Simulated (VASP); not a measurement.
# YHg (Pm-3m) in VASP: further runs, part 2 of 2

VASP 6.6.1.

**3. Single point, PBEsol**

This run uses another cell than the first one, of 23.92 Å³/atom.

The input, INCAR:

```
SYSTEM = YHg
ALGO = Normal
EDIFF = 1E-6
ENCUT = 520
GGA = PS
ISIF = 2
ISMEAR = -1
LASPH = .True.
LCHARG = .True.
LELF = .True.
LREAL = .False.
LVHAR = .True.
LWAVE = .False.
NBANDS = 18
NELM = 80
PREC = Accurate
SIGMA = 0.15
```

The input, KPOINTS:

```
k-points
0
Gamma
  8 8 8
  0 0 0
```

The input, POSCAR:

```
YHg
1.0
    3.6302641734      0.0000000000      0.0000000000
    0.0000000000      3.6302641734      0.0000000000
    0.0000000000      0.0000000000      3.6302641734
Y Hg
1 1
Direct
    0.5000000000      0.5000000000      0.5000000000
    0.0000000000      0.0000000000      0.0000000000
```

Potentials or basis: VASP PAW PBE potentials, release 64 (Y_sv, Hg).

Command:

```bash
$ cat potpaw_PBE.64/Y_sv/POTCAR potpaw_PBE.64/Hg/POTCAR > POTCAR
$ mpirun -np 1 vasp_std > vasp.out
```

OUTCAR:

```text
SYSTEM = YHg
   EDIFF = 1E-6
   ENCUT = 520
   GGA = PS
   ISIF = 2
   ISMEAR = -1
   LASPH = .True.
   LREAL = .False.
   NELM = 80
   PREC = Accurate

 ion  position               nearest neighbor table
   1  0.500  0.500  0.500-   2 3.14   2 3.14   2 3.14   2 3.14   2 3.14   2 3.14   2 3.14   2 3.14

   2  0.000  0.000  0.000-   1 3.14   1 3.14   1 3.14   1 3.14   1 3.14   1 3.14   1 3.14   1 3.14

  LATTYP: Found a simple cubic cell.
 ALAT       =     3.6302641734

  Lattice vectors:

 A1 = (   3.6302641734,   0.0000000000,   0.0000000000)
 A2 = (   0.0000000000,   3.6302641734,   0.0000000000)
 A3 = (   0.0000000000,   0.0000000000,   3.6302641734)

Analysis of symmetry for initial positions (statically):
=====================================================================
 Subroutine PRICEL returns:
 Original cell was already a primitive cell.

 Routine SETGRP: Setting up the symmetry group for a
 simple cubic supercell.

 Subroutine GETGRP returns: Found 48 space group operations
 (whereof 48 operations were pure point group operations)
 out of a pool of 48 trial point group operations.

The static configuration has the point symmetry O_h .

Analysis of symmetry for dynamics (positions and initial velocities):
=====================================================================
 Subroutine PRICEL returns:
 Original cell was already a primitive cell.

 Routine SETGRP: Setting up the symmetry group for a
 simple cubic supercell.

 Subroutine GETGRP returns: Found 48 space group operations
 (whereof 48 operations were pure point group operations)
 out of a pool of 48 trial point group operations.

The dynamic configuration has the point symmetry O_h .

 Subroutine INISYM returns: Found 48 space group operations
 (whereof 48 operations are pure point group operations),
 and found     1 'primitive' translations

----------------------------------------------------------------------------------------

                                     Primitive cell

  volume of cell :      47.8426

  direct lattice vectors                    reciprocal lattice vectors
     3.630264173  0.000000000  0.000000000     0.275462047  0.000000000  0.000000000
     0.000000000  3.630264173  0.000000000     0.000000000  0.275462047  0.000000000
     0.000000000  0.000000000  3.630264173     0.000000000  0.000000000  0.275462047

  length of vectors
     3.630264173  3.630264173  3.630264173     0.275462047  0.275462047  0.275462047

  position of ions in fractional coordinates (direct lattice)
     0.500000000  0.500000000  0.500000000
     0.000000000  0.000000000  0.000000000

  ion indices of the primitive-cell ions
   primitive index   ion index
                 1           1
                 2           2

----------------------------------------------------------------------------------------

 KPOINTS: k-points

Automatic generation of k-mesh.
 Grid dimensions read from file:
 generate k-points for:    8    8    8

 Generating k-lattice:

  Cartesian coordinates                     Fractional coordinates (reciprocal lattice)
     0.034432756  0.000000000  0.000000000     0.125000000  0.000000000  0.000000000
     0.000000000  0.034432756  0.000000000     0.000000000  0.125000000  0.000000000
     0.000000000  0.000000000  0.034432756     0.000000000  0.000000000  0.125000000

  Length of vectors
     0.034432756  0.034432756  0.034432756

  Shift w.r.t. Gamma in fractional coordinates (k-lattice)
     0.000000000  0.000000000  0.000000000

 Subroutine IBZKPT returns following result:
 ===========================================

 Found     35 irreducible k-points:

 Following reciprocal coordinates:
            Coordinates               Weight
  0.000000  0.000000  0.000000      1.000000
  0.125000  0.000000  0.000000      6.000000
  0.250000  0.000000  0.000000      6.000000
  0.375000  0.000000  0.000000      6.000000
  0.500000  0.000000  0.000000      3.000000
  0.125000  0.125000  0.000000     12.000000
[... 16 lines left out ...]
  0.375000  0.375000  0.125000     24.000000
  0.500000  0.375000  0.125000     24.000000
 [... further k-points ...]
   k-points           NKPTS =     35   k-points in BZ     NKDIM =     35   number of bands    NBANDS=     18
   number of dos      NEDOS =    301   number of ions     NIONS =      2
   total plane-waves  NPLWV =  21952
   dimension x,y,z NGX =    28 NGY =   28 NGZ =   28
   dimension x,y,z NGXF=    56 NGYF=   56 NGZF=   56
   ions per type =               1   1
   NGX,Y,Z   is equivalent  to a cutoff of  12.82, 12.82, 12.82 a.u.
   NGXF,Y,Z  is equivalent  to a cutoff of  25.64, 25.64, 25.64 a.u.
 SYSTEM =  YHg
   PREC   = accura    normal or accurate (medium, high low for compatibility)
   ISTART =      0    job   : 0-new  1-cont  2-samecut
   ICHARG =      2    charge: 1-file 2-atom 10-const
   ISPIN  =      1    spin polarized calculation?
   LNONCOLLINEAR =      F non collinear calculations
   LSORBIT =      F    spin-orbit coupling
   LASPH  =      T    aspherical Exc in radial PAW
   ENCUT  =  520.0 eV  38.22 Ry    6.18 a.u.   6.75  6.75  6.75*2*pi/ulx,y,z
   NELM   =     80;   NELMIN=  2; NELMDL= -5     # of ELM steps
   EDIFF  = 0.1E-05   stopping-criterion for ELM
   LREAL  =      F    real-space projection
   EDIFFG = 0.1E-04   stopping-criterion for IOM
   NSW    =      0    number of steps for IOM
   IBRION =     -1    ionic relax: 0-MD 1-quasi-New 2-CG
   NFREE  =      0    steps in history (QN), initial steepest desc. (CG)
   ISIF   =      2    stress and relaxation
   ISYM   =      2    0-nonsym 1-usesym 2-fastsym
   POTIM  = 0.5000    time-step for ionic-motion
   TEBEG  =    0.0;   TEEND  =   0.0 temperature during run
   PSTRESS=    0.0 pullay stress
   NELECT =      23.0000    total number of electrons
   NUPDOWN=      -1.0000    fix difference up-down
   EMIN   =  10.00;   EMAX   =-10.00  energy-range for DOS
   EFERMI =   0.00;   METHOD = LEGACY
   ISMEAR =    -1;   SIGMA  =   0.15  broadening in eV -4-tet -1-fermi 0-gaus
   EFERMI_NEDOS =   21; number of points for ismear=-14 and -15
   IALGO  =     38    algorithm
   IMIX   =      4    mixing-type and parameters
     AMIX     =   0.40;   BMIX     =  1.00
     AMIX_MAG =   1.60;   BMIX_MAG =  1.00
  volume/ion in A,a.u.               =      23.92       161.43
  Fermi-wavevector in a.u.,A,eV,Ry     =   1.282466  2.423509 22.377763  1.644719
  Thomas-Fermi vector in A             =   2.414776
   LORBIT       =      0    0 simple, 1 ext, 2 COOP (PROOUT), +10 PAW based schemes
   GGA     = PS    functional components
   LHFCALC =     F    Hartree Fock is set to
   AEXX    =    0.0000 exact exchange contribution
   IVDW    =     0    specifies the selected vdW correction
   LEPSILON=     F    determine dielectric tensor
   LRPA    =     F    only Hartree local field effects (RPA)
 non-spin polarized calculation
  energy-cutoff  :      520.00
  volume of cell :       47.84
 maximum number of plane-waves:      1328
 NGX is ok and might be reduce to    28
   NGX = 13   NGY = 13   NGZ = 13

 number of electron      22.9999993 magnetization

 Free energy of the ion-electron system (eV)
  ---------------------------------------------------
  ext. energy  EPLUGINS =         0.00000000
  ---------------------------------------------------
  free energy    TOTEN  =        -8.67359465 eV

  energy without entropy =       -8.54221245  energy(sigma->0) =       -8.60790355

 E-fermi :   4.1381     XC(G=0): -10.9552

 val. band max:        4.1079920831   @ k =   0.2500   0.2500   0.1250
 cond. band min:       4.1419267142   @ k =   0.2500   0.2500   0.0000
 fundamental gap:      0.0339346311
 Fermi energy:         4.1380603525

 k-point     1 :       0.0000    0.0000    0.0000
  band No.  band energies     occupation
      1     -38.7408      2.00000
      2     -18.6454      2.00000
      3     -18.6454      2.00000
      4     -18.6454      2.00000
      5      -4.0620      2.00000
      6      -3.7639      2.00000
[... 10 lines left out ...]
     17       8.7791      0.00000
     18       8.7791      0.00000
[... 463 lines left out ...]
 k-point    24 :       0.5000    0.3750    0.1250
  band No.  band energies     occupation
      1     -38.7016      2.00000
      2     -18.9032      2.00000
      3     -18.8560      2.00000
      4     -18.6393      2.00000
      5      -3.6813      2.00000
      6      -3.4845      2.00000
[... 10 lines left out ...]
     17       9.3071      0.00000
     18      11.4034      0.00000

 [... further k-points ...]

------------------------ aborting loop because EDIFF is reached ----------------------------------------

  FORCE on cell =-STRESS in cart. coord.  units (eV):
  Direction    XX          YY          ZZ          XY          YZ          ZX
  --------------------------------------------------------------------------------------
  -------------------------------------------------------------------------------------
  Total        0.6744143      0.6744143      0.6744143      0.0000000      0.0000000      0.0000000
  in kB       22.5851336     22.5851336     22.5851336      0.0000000      0.0000000      0.0000000
  external PRESSURE =      22.5851336 kB  Pullay stress =       0.0000000 kB

 VOLUME and BASIS-vectors are now :
 -----------------------------------------------------------------------------
  energy-cutoff  :      520.00
  volume of cell :       47.84
      direct lattice vectors                 reciprocal lattice vectors
     3.630264173  0.000000000  0.000000000     0.275462047  0.000000000  0.000000000
     0.000000000  3.630264173  0.000000000     0.000000000  0.275462047  0.000000000
     0.000000000  0.000000000  3.630264173     0.000000000  0.000000000  0.275462047

 POSITION                                       TOTAL-FORCE (eV/Angst)
 -----------------------------------------------------------------------------------
      1.81513      1.81513      1.81513         0.000000      0.000000      0.000000
      0.00000      0.00000      0.00000         0.000000      0.000000      0.000000
 -----------------------------------------------------------------------------------
    total drift:                               -0.000000      0.000000      0.000000

  FREE ENERGIE OF THE ION-ELECTRON SYSTEM (eV)
  ---------------------------------------------------
  free  energy   TOTEN  =        -8.6735946450 eV

  energy  without entropy=       -8.5422124506  energy(sigma->0) =       -8.60790355
```

stdout:

```text
POSCAR found type information on POSCAR Y Hg
 POSCAR found :  2 types and       2 ions
 scaLAPACK will be used
 -----------------------------------------------------------------------------
|                                                                             |
|                                                                             |
|     You enforced a specific xc type in the INCAR file but a different       |
|     I HOPE YOU KNOW WHAT YOU ARE DOING!                                     |
|                                                                             |
 -----------------------------------------------------------------------------

 LDA part: xc-table for (Slater+PW92), standard interpolation
 POSCAR, INCAR and KPOINTS ok, starting setup
 FFT: planning ... GRIDC
 FFT: planning ... GRID_SOFT
 FFT: planning ... GRID
 WAVECAR not read
 entering main loop
```

It took 32 s on 1 thread of Intel Xeon 8259CL, shared host; peak memory 0.19 GiB.

What came out:

```yaml
Free_energy: -8.6736 eV
Pressure: 2.3 GPa
Band_gap_on_the_k_mesh: zero (an odd number of electrons rules out a gap without spin polarisation)
```

Caveat: the PAW data sets were made with another functional, which shifts forces and pressure a little; spin-orbit coupling is left out, which moves the levels of the heavy elements.

**4. Single point, PBEsol**

This run uses another cell than the first one, of 24.42 Å³/atom.

The input, INCAR:

```
PREC     = Accurate       # precision mode
ENCUT    = 520            # plane-wave cutoff, eV
EDIFF    = 1E-7           # SCF threshold, eV
ISMEAR   = -1             # smearing method
SIGMA    = 0.15           # smearing width, eV
LREAL    = False          # projectors in reciprocal space
LASPH    = True           # aspherical terms in the spheres
NELM     = 100            # most SCF steps
ALGO     = Normal         # electronic algorithm
ISIF     = 2              # what is computed and relaxed
LWAVE    = False          # write WAVECAR
LCHARG   = False          # write CHGCAR
GGA      = PS             # functional
NBANDS   = 18             # bands
```

The input, KPOINTS:

```
regular mesh
0
Gamma
  8 8 8
```

The input, POSCAR:

```
YHg
1.0
    3.6553012692      0.0000000000      0.0000000000
    0.0000000000      3.6553012692      0.0000000000
    0.0000000000      0.0000000000      3.6553012692
Y Hg
1 1
Direct
    0.5000000000      0.5000000000      0.5000000000
    0.0000000000      0.0000000000      0.0000000000
```

Command:

```bash
$ cat potpaw_PBE.64/Y_sv/POTCAR potpaw_PBE.64/Hg/POTCAR > POTCAR
$ mpirun -np 1 vasp_std > vasp.out
```

Wall time 34 s (1 thread of Intel Xeon 8259CL, shared host); peak memory 0.19 GiB.

It converged, with:

- Free energy: -8.6827 eV
- Pressure: 0.6 GPa
- Band gap on the k mesh: zero (an odd number of electrons rules out a gap without spin polarisation)

Levels at points of the mesh, in eV from the Fermi level:
| k point | band 10 | band 11 | band 12 | band 13 | band 14 | band 15 |
| --- | --- | --- | --- | --- | --- | --- |
| (0.00, 0.00, 0.00) | -7.20 | 0.31 | 0.31 | 3.98 | 3.98 | 3.98 |
| (0.50, 0.00, 0.00) | -4.99 | -3.67 | 0.05 | 1.10 | 1.10 | 3.73 |
| (0.50, 0.50, 0.00) | -4.56 | -0.51 | -0.51 | 0.60 | 3.01 | 3.01 |
| (0.50, 0.50, 0.50) | -2.03 | -2.03 | -2.03 | -1.88 | 5.10 | 5.10 |

Caveat: the PAW data sets were made with another functional, which shifts forces and pressure a little; spin-orbit coupling is left out, which moves the levels of the heavy elements.

**5. Single point, PBEsol**

This run uses another cell than the first one, of 24.92 Å³/atom.

The input, INCAR:

```
SYSTEM = YHg
  PREC = Accurate
  ENCUT = 520
  EDIFF = 1E-6
  ISMEAR = -1
  SIGMA = 0.15
  LREAL = .FALSE.
  LASPH = .TRUE.
  NELM = 80
  ALGO = Normal
  ISIF = 2
  LWAVE = .FALSE.
  LCHARG = .FALSE.
  GGA = PS
  NBANDS = 18
```

The input, KPOINTS:

```
regular mesh
0
G
  8 8 8
  0 0 0
```

The input, POSCAR:

```
YHg
1.0
    3.6800000000      0.0000000000      0.0000000000
    0.0000000000      3.6800000000      0.0000000000
    0.0000000000      0.0000000000      3.6800000000
Y Hg
1 1
Direct
    0.5000000000      0.5000000000      0.5000000000
    0.0000000000      0.0000000000      0.0000000000
```

Command:

```bash
$ cat potpaw_PBE.64/Y_sv/POTCAR potpaw_PBE.64/Hg/POTCAR > POTCAR
$ mpirun -np 1 vasp_std > vasp.out
```

Run time: 33 s. Hardware: 1 thread of Intel Xeon 8259CL, shared host; peak memory 0.19 GiB.

It converged, with:

```
Free energy            : -8.6821 eV
Pressure               : -0.9 GPa
Band gap on the k mesh : zero (an odd number of electrons rules out a gap without spin polarisation)
```

Levels at points of the mesh, in eV from the Fermi level:
```csv
k point,band 10,band 11,band 12,band 13,band 14,band 15
"(0.00, 0.00, 0.00)",-7.15,0.31,0.31,3.89,3.89,3.89
"(0.50, 0.00, 0.00)",-4.98,-3.62,0.07,1.10,1.10,3.66
"(0.50, 0.50, 0.00)",-4.53,-0.52,-0.52,0.56,2.94,2.94
"(0.50, 0.50, 0.50)",-1.97,-1.97,-1.97,-1.91,4.98,4.98
```

Caveat: the PAW data sets were made with another functional, which shifts forces and pressure a little; spin-orbit coupling is left out, which moves the levels of the heavy elements.

**6. Single point, PBEsol**

This run uses another cell than the first one, of 25.42 Å³/atom.

The input, INCAR:

```
SYSTEM = YHg
ALGO = Normal
EDIFF = 1E-7
ENCUT = 520
GGA = PS
ISIF = 2
ISMEAR = -1
LASPH = .TRUE.
LCHARG = .FALSE.
LREAL = .FALSE.
LWAVE = .FALSE.
NBANDS = 18
NELM = 100
PREC = Accurate
SIGMA = 0.15
```

The input, KPOINTS:

```
k-points
0
G
  8 8 8
  0 0 0
```

The input, POSCAR:

```
YHg
1.0
    3.7043715712      0.0000000000      0.0000000000
    0.0000000000      3.7043715712      0.0000000000
    0.0000000000      0.0000000000      3.7043715712
Y Hg
1 1
Direct
    0.5000000000      0.5000000000      0.5000000000
    0.0000000000      0.0000000000      0.0000000000
```

Potentials or basis: VASP PAW PBE potentials, release 64 (Y_sv, Hg).

Command:

```bash
$ cat potpaw_PBE.64/Y_sv/POTCAR potpaw_PBE.64/Hg/POTCAR > POTCAR
$ mpirun -np 1 vasp_std > vasp.out
```

It took 36 s on 1 thread of Intel Xeon 8259CL, shared host; peak memory 0.19 GiB.

The run converged. Its results:

```yaml
Free_energy: -8.6727 eV
Pressure: -2.2 GPa
Band_gap_on_the_k_mesh: zero (an odd number of electrons rules out a gap without spin polarisation)
```

Levels at points of the mesh, in eV from the Fermi level:
```csv
k point,band 8,band 9,band 10,band 11,band 12,band 13,band 14,band 15,band 16,band 17
"(0.00, 0.00, 0.00)",-7.11,-7.11,-7.11,0.30,0.30,3.81,3.81,3.81,4.42,4.42
"(0.50, 0.00, 0.00)",-7.22,-7.05,-4.96,-3.57,0.09,1.09,1.09,3.58,4.76,8.52
"(0.50, 0.50, 0.00)",-7.36,-6.72,-4.49,-0.52,-0.52,0.53,2.87,2.87,4.74,5.36
"(0.50, 0.50, 0.50)",-6.70,-6.70,-1.94,-1.91,-1.91,-1.91,4.87,4.87,5.32,5.32
```

Caveat: the PAW data sets were made with another functional, which shifts forces and pressure a little; spin-orbit coupling is left out, which moves the levels of the heavy elements.

**7. The runs side by side**

```csv
cell,gap on the mesh (eV),pressure (GPa)
"a = 3.605 Å, 2 atoms",none,4.1
"a = 3.630 Å, 2 atoms",none,2.3
"a = 3.655 Å, 2 atoms",none,0.6
"a = 3.680 Å, 2 atoms",none,-0.9
"a = 3.704 Å, 2 atoms",none,-2.2
```

Alike in all rows: task single point; level PBEsol; potentials or basis VASP PAW PBE potentials, release 64 (Y_sv, Hg); no spin polarisation; k mesh 8 × 8 × 8; cutoff (eV) 520; smearing fermi-dirac 0.15 eV.

Caveats: the PAW data sets were made with another functional, which shifts forces and pressure a little; spin-orbit coupling is left out, which moves the levels of the heavy elements; the cell stands under pressure (at least some runs).

Total energies depend on the potentials used, so only differences within one code and one set of settings carry meaning.
